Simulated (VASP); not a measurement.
# YCl (P-1) in VASP: single point with PBEsol

Aim: the single point of YCl with PBEsol.

Program: VASP 6.6.1. These are calculated values, not measurements. Logs are shortened: lines on timing, memory, paths and dates and some standing lists are left out, and cuts for length are marked.

## 1. The cell of the first run

The typed cell holds 4 atoms: a = 9.459 Å, b = 9.418 Å, c = 9.406 Å, α = 22.90°, β = 23.04°, γ = 22.93°.

## 2. Single point, PBEsol (equal xy, yz and zx shear strains of +1 %)

INCAR

```
SYSTEM = YCl
ALGO = Normal ; EDIFF = 1E-6
ENCUT = 520 ; GGA = PS
ISIF = 2 ; ISMEAR = -1
LASPH = .TRUE. ; LCHARG = .FALSE.
LREAL = .FALSE. ; LWAVE = .FALSE.
NBANDS = 26 ; NELM = 80
PREC = Accurate ; SIGMA = 0.02
```

KPOINTS

```
k-points
0
G
  8 8 8
  0 0 0
```

POSCAR

```
YCl
1.0
    1.9274416033      1.1384518203      9.1897967334
   -1.8248596427      1.1196903141      9.1710352272
    0.0350430393     -2.1205171344      9.1641680393
Y Cl
2 2
Direct
    0.2168300000      0.2168300000      0.2168300000
    0.7831700000      0.7831700000      0.7831700000
    0.3883000000      0.3883000000      0.3883000000
    0.6117000000      0.6117000000      0.6117000000
```

Potentials or basis: VASP PAW PBE potentials, release 64 (Y_sv, Cl).

On the command line:

```bash
cat potpaw_PBE.64/Y_sv/POTCAR potpaw_PBE.64/Cl/POTCAR > POTCAR
mpirun -np 1 vasp_std > vasp.out
```

OUTCAR:

```text
SYSTEM = YCl
   EDIFF = 1E-6
   ENCUT = 520
   GGA = PS
   ISIF = 2
   ISMEAR = -1
   LASPH = .TRUE.
   LREAL = .FALSE.
   NELM = 80
   PREC = Accurate

 ion  position               nearest neighbor table
   1  0.217  0.217  0.217-   4 2.74   4 2.75   4 2.76   2 3.49   2 3.51   2 3.53
   2  0.783  0.783  0.783-   3 2.74   3 2.75   3 2.76   1 3.49   1 3.51   1 3.53
   3  0.388  0.388  0.388-   2 2.74   2 2.75   2 2.76
   4  0.612  0.612  0.612-   1 2.74   1 2.75   1 2.76

  LATTYP: Found a triclinic cell.
 ALAT       =     3.7360713931
 B/A-ratio  =     1.0043692043
 C/A-ratio  =     2.5177168800
 COS(alpha) =     0.0074693572
 COS(beta)  =     0.1955776523
 COS(gamma) =     0.4934652005

  Lattice vectors:

 A1 = (   1.8599026820,  -3.2402074485,  -0.0068671879)
 A2 = (   3.7523012460,   0.0187615062,   0.0187615062)
 A3 = (   0.0350430393,  -2.1205171344,   9.1641680393)

Analysis of symmetry for initial positions (statically):
=====================================================================
 Subroutine PRICEL returns:
 Original cell was already a primitive cell.

 Routine SETGRP: Setting up the symmetry group for a
 triclinic supercell.

 Subroutine GETGRP returns: Found  2 space group operations
 (whereof  2 operations were pure point group operations)
 out of a pool of  2 trial point group operations.

The static configuration has the point symmetry S_2 .

Analysis of symmetry for dynamics (positions and initial velocities):
=====================================================================
 Subroutine PRICEL returns:
 Original cell was already a primitive cell.

 Routine SETGRP: Setting up the symmetry group for a
 triclinic supercell.

 Subroutine GETGRP returns: Found  2 space group operations
 (whereof  2 operations were pure point group operations)
 out of a pool of  2 trial point group operations.

The dynamic configuration has the point symmetry S_2 .

 Subroutine INISYM returns: Found  2 space group operations
 (whereof  2 operations are pure point group operations),
 and found     1 'primitive' translations

----------------------------------------------------------------------------------------

                                     Primitive cell

  volume of cell :     111.8664

  direct lattice vectors                    reciprocal lattice vectors
     1.927441603  1.138451820  9.189796733     0.265570085  0.152366595  0.034240925
    -1.824859643  1.119690314  9.171035227    -0.267462680  0.155018499  0.036892829
     0.035043039 -2.120517134  9.164168039     0.001350319 -0.307927369  0.037863494

  length of vectors
     9.458512974  9.417627422  9.406370011     0.308083577  0.311332781  0.310249467

  position of ions in fractional coordinates (direct lattice)
     0.216830000  0.216830000  0.216830000
     0.783170000  0.783170000  0.783170000
     0.388300000  0.388300000  0.388300000
     0.611700000  0.611700000  0.611700000

  ion indices of the primitive-cell ions
   primitive index   ion index
                 1           1
                 2           2
                 3           3
                 4           4

----------------------------------------------------------------------------------------

 KPOINTS: k-points

Automatic generation of k-mesh.
 Grid dimensions read from file:
 generate k-points for:    8    8    8

 Generating k-lattice:

  Cartesian coordinates                     Fractional coordinates (reciprocal lattice)
     0.033196261  0.019045824  0.004280116     0.125000000  0.000000000  0.000000000
    -0.033432835  0.019377312  0.004611604     0.000000000  0.125000000  0.000000000
     0.000168790 -0.038490921  0.004732937    -0.000000000 -0.000000000  0.125000000

  Length of vectors
     0.038510447  0.038916598  0.038781183

  Shift w.r.t. Gamma in fractional coordinates (k-lattice)
     0.000000000  0.000000000  0.000000000

 Subroutine IBZKPT returns following result:
 ===========================================

 Found    260 irreducible k-points:

 Following reciprocal coordinates:
            Coordinates               Weight
  0.000000  0.000000  0.000000      1.000000
  0.125000  0.000000  0.000000      2.000000
  0.250000  0.000000  0.000000      2.000000
  0.375000  0.000000 -0.000000      2.000000
  0.500000  0.000000  0.000000      1.000000
  0.000000  0.125000 -0.000000      2.000000
[... 16 lines left out ...]
  0.125000  0.375000 -0.000000      2.000000
  0.250000  0.375000 -0.000000      2.000000
 [... further k-points ...]
   k-points           NKPTS =    260   k-points in BZ     NKDIM =    260   number of bands    NBANDS=     26
   number of dos      NEDOS =    301   number of ions     NIONS =      4
   total plane-waves  NPLWV = 343000
   dimension x,y,z NGX =    70 NGY =   70 NGZ =   70
   dimension x,y,z NGXF=   140 NGYF=  140 NGZF=  140
   ions per type =               2   2
   NGX,Y,Z   is equivalent  to a cutoff of  12.30, 12.36, 12.37 a.u.
   NGXF,Y,Z  is equivalent  to a cutoff of  24.61, 24.71, 24.74 a.u.
 SYSTEM =  YCl
   PREC   = accura    normal or accurate (medium, high low for compatibility)
   ISTART =      0    job   : 0-new  1-cont  2-samecut
   ICHARG =      2    charge: 1-file 2-atom 10-const
   ISPIN  =      1    spin polarized calculation?
   LNONCOLLINEAR =      F non collinear calculations
   LSORBIT =      F    spin-orbit coupling
   LASPH  =      T    aspherical Exc in radial PAW
   ENCUT  =  520.0 eV  38.22 Ry    6.18 a.u.  17.59 17.51 17.49*2*pi/ulx,y,z
   NELM   =     80;   NELMIN=  2; NELMDL= -5     # of ELM steps
   EDIFF  = 0.1E-05   stopping-criterion for ELM
   LREAL  =      F    real-space projection
   EDIFFG = 0.1E-04   stopping-criterion for IOM
   NSW    =      0    number of steps for IOM
   IBRION =     -1    ionic relax: 0-MD 1-quasi-New 2-CG
   NFREE  =      0    steps in history (QN), initial steepest desc. (CG)
   ISIF   =      2    stress and relaxation
   ISYM   =      2    0-nonsym 1-usesym 2-fastsym
   POTIM  = 0.5000    time-step for ionic-motion
   TEBEG  =    0.0;   TEEND  =   0.0 temperature during run
   PSTRESS=    0.0 pullay stress
   NELECT =      36.0000    total number of electrons
   NUPDOWN=      -1.0000    fix difference up-down
   EMIN   =  10.00;   EMAX   =-10.00  energy-range for DOS
   EFERMI =   0.00;   METHOD = LEGACY
   ISMEAR =    -1;   SIGMA  =   0.02  broadening in eV -4-tet -1-fermi 0-gaus
   EFERMI_NEDOS =   21; number of points for ismear=-14 and -15
   IALGO  =     38    algorithm
   IMIX   =      4    mixing-type and parameters
     AMIX     =   0.40;   BMIX     =  1.00
     AMIX_MAG =   1.60;   BMIX_MAG =  1.00
  volume/ion in A,a.u.               =      27.97       188.73
  Fermi-wavevector in a.u.,A,eV,Ry     =   1.121870  2.120026 17.124181  1.258592
  Thomas-Fermi vector in A             =   2.258526
   LORBIT       =      0    0 simple, 1 ext, 2 COOP (PROOUT), +10 PAW based schemes
   GGA     = PS    functional components
   LHFCALC =     F    Hartree Fock is set to
   AEXX    =    0.0000 exact exchange contribution
   IVDW    =     0    specifies the selected vdW correction
   LEPSILON=     F    determine dielectric tensor
   LRPA    =     F    only Hartree local field effects (RPA)
 non-spin polarized calculation
  energy-cutoff  :      520.00
  volume of cell :      111.87
 maximum number of plane-waves:      3038
   NGX = 35   NGY = 35   NGZ = 35

 number of electron      35.9999998 magnetization

 Free energy of the ion-electron system (eV)
  ---------------------------------------------------
  ext. energy  EPLUGINS =         0.00000000
  ---------------------------------------------------
  free energy    TOTEN  =       -23.51169079 eV

  energy without entropy =      -23.49260558  energy(sigma->0) =      -23.50214818

 E-fermi :   3.1862     XC(G=0):  -9.1439

 val. band max:        3.1861336153   @ k =   0.0000   0.1250  -0.0000
 cond. band min:       3.1862724329   @ k =   0.1250   0.0000   0.1250
 fundamental gap:      0.0001388176
 Fermi energy:         3.1861723055

 k-point     1 :       0.0000    0.0000    0.0000
  band No.  band energies     occupation
      1     -39.5458      2.00000
      2     -39.5053      2.00000
      3     -19.7645      2.00000
      4     -19.4701      2.00000
      5     -19.4390      2.00000
      6     -19.4364      2.00000
[... 18 lines left out ...]
     25       6.1546      0.00000
     26       6.4543      0.00000

 k-point     2 :       0.1250    0.0000    0.0000
  band No.  band energies     occupation
      1     -39.5407      2.00000
      2     -39.5030      2.00000
      3     -19.7417      2.00000
      4     -19.5401      2.00000
      5     -19.4500      2.00000
      6     -19.4369      2.00000
[... 18 lines left out ...]
     25       6.3514      0.00000
     26       6.6311      0.00000

 k-point     3 :       0.2500    0.0000    0.0000
  band No.  band energies     occupation
      1     -39.5277      2.00000
      2     -39.4980      2.00000
      3     -19.6933      2.00000
      4     -19.6552      2.00000
      5     -19.5540      2.00000
      6     -19.4812      2.00000
[... 18 lines left out ...]
     25       6.8289      0.00000
     26       6.9875      0.00000

 k-point     4 :       0.3750    0.0000   -0.0000
  band No.  band energies     occupation
      1     -39.5133      2.00000
      2     -39.4944      2.00000
      3     -19.7614      2.00000
      4     -19.7286      2.00000
      5     -19.5621      2.00000
      6     -19.5112      2.00000
[... 18 lines left out ...]
     25       7.4484      0.00000
     26       7.6670      0.00000

 k-point     5 :       0.5000    0.0000    0.0000
  band No.  band energies     occupation
      1     -39.5059      2.00000
      2     -39.4943      2.00000
      3     -19.7993      2.00000
      4     -19.7772      2.00000
      5     -19.5236      2.00000
      6     -19.5112      2.00000
[... 18 lines left out ...]
     25       7.8661      0.00000
     26       8.0114      0.00000

 k-point     6 :       0.0000    0.1250   -0.0000
  band No.  band energies     occupation
      1     -39.5405      2.00000
      2     -39.5028      2.00000
      3     -19.7418      2.00000
      4     -19.5377      2.00000
      5     -19.4528      2.00000
      6     -19.4412      2.00000
[... 427 lines left out ...]
 k-point    21 :      -0.1250    0.2500   -0.0000
  band No.  band energies     occupation
      1     -39.5172      2.00000
      2     -39.4942      2.00000
      3     -19.7117      2.00000
      4     -19.6905      2.00000
      5     -19.6022      2.00000
      6     -19.5048      2.00000
[... 18 lines left out ...]
     25       7.4412      0.00000
     26       7.6919      0.00000

 k-point    22 :       0.0000    0.3750   -0.0000
  band No.  band energies     occupation
      1     -39.5126      2.00000
      2     -39.4928      2.00000
      3     -19.7642      2.00000
      4     -19.7330      2.00000
      5     -19.5650      2.00000
      6     -19.5168      2.00000
[... 18 lines left out ...]
     25       7.4249      0.00000
     26       7.6848      0.00000

 k-point    23 :       0.1250    0.3750   -0.0000
  band No.  band energies     occupation
      1     -39.5173      2.00000
      2     -39.4937      2.00000
      3     -19.7112      2.00000
      4     -19.6908      2.00000
      5     -19.6151      2.00000
      6     -19.4952      2.00000
[... 18 lines left out ...]
     25       7.3929      0.00000
     26       7.5458      0.00000

 k-point    24 :       0.2500    0.3750   -0.0000
  band No.  band energies     occupation
      1     -39.5178      2.00000
      2     -39.4938      2.00000
      3     -19.7128      2.00000
      4     -19.6908      2.00000
      5     -19.6121      2.00000
      6     -19.4939      2.00000
[... 18 lines left out ...]
     25       7.4566      0.00000
     26       7.8044      0.00000

 [... further k-points ...]
[... 5 lines left out ...]
  --------------------------------------------------------------------------------------
  -------------------------------------------------------------------------------------
  Total       -0.9467687     -1.2273728      0.6275554     -0.0152623     -0.1252201      0.0115216
  in kB      -13.5598482    -17.5787283      8.9879986     -0.2185910     -1.7934328      0.1650149
  external PRESSURE =      -7.3835260 kB  Pullay stress =       0.0000000 kB

 VOLUME and BASIS-vectors are now :
 -----------------------------------------------------------------------------
  energy-cutoff  :      520.00
  volume of cell :      111.87
      direct lattice vectors                 reciprocal lattice vectors
     1.927441603  1.138451820  9.189796733     0.265570085  0.152366595  0.034240925
    -1.824859643  1.119690314  9.171035227    -0.267462680  0.155018499  0.036892829
     0.035043039 -2.120517134  9.164168039     0.001350319 -0.307927369  0.037863494

 POSITION                                       TOTAL-FORCE (eV/Angst)
 -----------------------------------------------------------------------------------
      0.02984      0.02984      5.96825         0.005476      0.012673      0.108067
      0.10778      0.10778     21.55675        -0.005476     -0.012673     -0.108067
      0.05344      0.05344     10.68796        -0.003517      0.022711     -0.003676
      0.08419      0.08419     16.83704         0.003517     -0.022711      0.003676
 -----------------------------------------------------------------------------------
    total drift:                               -0.000000      0.000000     -0.000000

  FREE ENERGIE OF THE ION-ELECTRON SYSTEM (eV)
  ---------------------------------------------------
  free  energy   TOTEN  =       -23.5116907888 eV

  energy  without entropy=      -23.4926055787  energy(sigma->0) =      -23.50214818
```

It took 71 min on 1 thread of Intel Xeon Platinum 8124M at 3.00GHz (Skylake/Cascade Lake), shared host; peak memory 1.2 GiB.

Results:

* Free energy: -23.5117 eV
* Pressure: -0.7 GPa
* Largest force: 0.109 eV/Å
* Band gap on the k mesh: zero (bands 18 and 19 overlap by 0.14 eV)

Forces in eV/Å, atoms in the order of the input:
```
Y    0.005  0.013  0.108
Y   -0.005 -0.013 -0.108
Cl  -0.004  0.023 -0.004
Cl   0.004 -0.023  0.004
```

Levels at points of the mesh, in eV from the Fermi level:
```csv
k point,band 15,band 16,band 17,band 18,band 19,band 20,band 21,band 22
"(0.00, 0.00, 0.00)",-4.17,-4.12,-2.04,0.07,1.68,1.80,2.01,2.27
"(0.50, 0.00, 0.00)",-4.53,-4.38,-0.51,-0.29,-0.03,1.06,2.53,4.02
"(0.00, 0.50, 0.00)",-4.60,-4.44,-0.49,-0.24,-0.01,1.11,2.46,3.98
"(0.50, 0.50, 0.00)",-4.60,-4.39,-0.63,-0.12,-0.08,1.23,2.44,4.45
"(0.00, 0.00, 0.50)",-4.58,-4.43,-0.50,-0.24,-0.02,1.11,2.49,3.99
"(0.50, 0.00, 0.50)",-4.62,-4.41,-0.62,-0.12,-0.06,1.22,2.41,4.43
"(0.00, 0.50, 0.50)",-4.56,-4.35,-0.64,-0.18,-0.07,1.17,2.48,4.45
"(0.50, 0.50, 0.50)",-4.20,-4.14,-1.65,-0.24,1.65,1.77,1.89,2.32
```

Caveat: the cell differs from its parent crystal (equal xy, yz and zx shear strains of +1 %); the PAW data sets were made with another functional, which shifts forces and pressure a little.
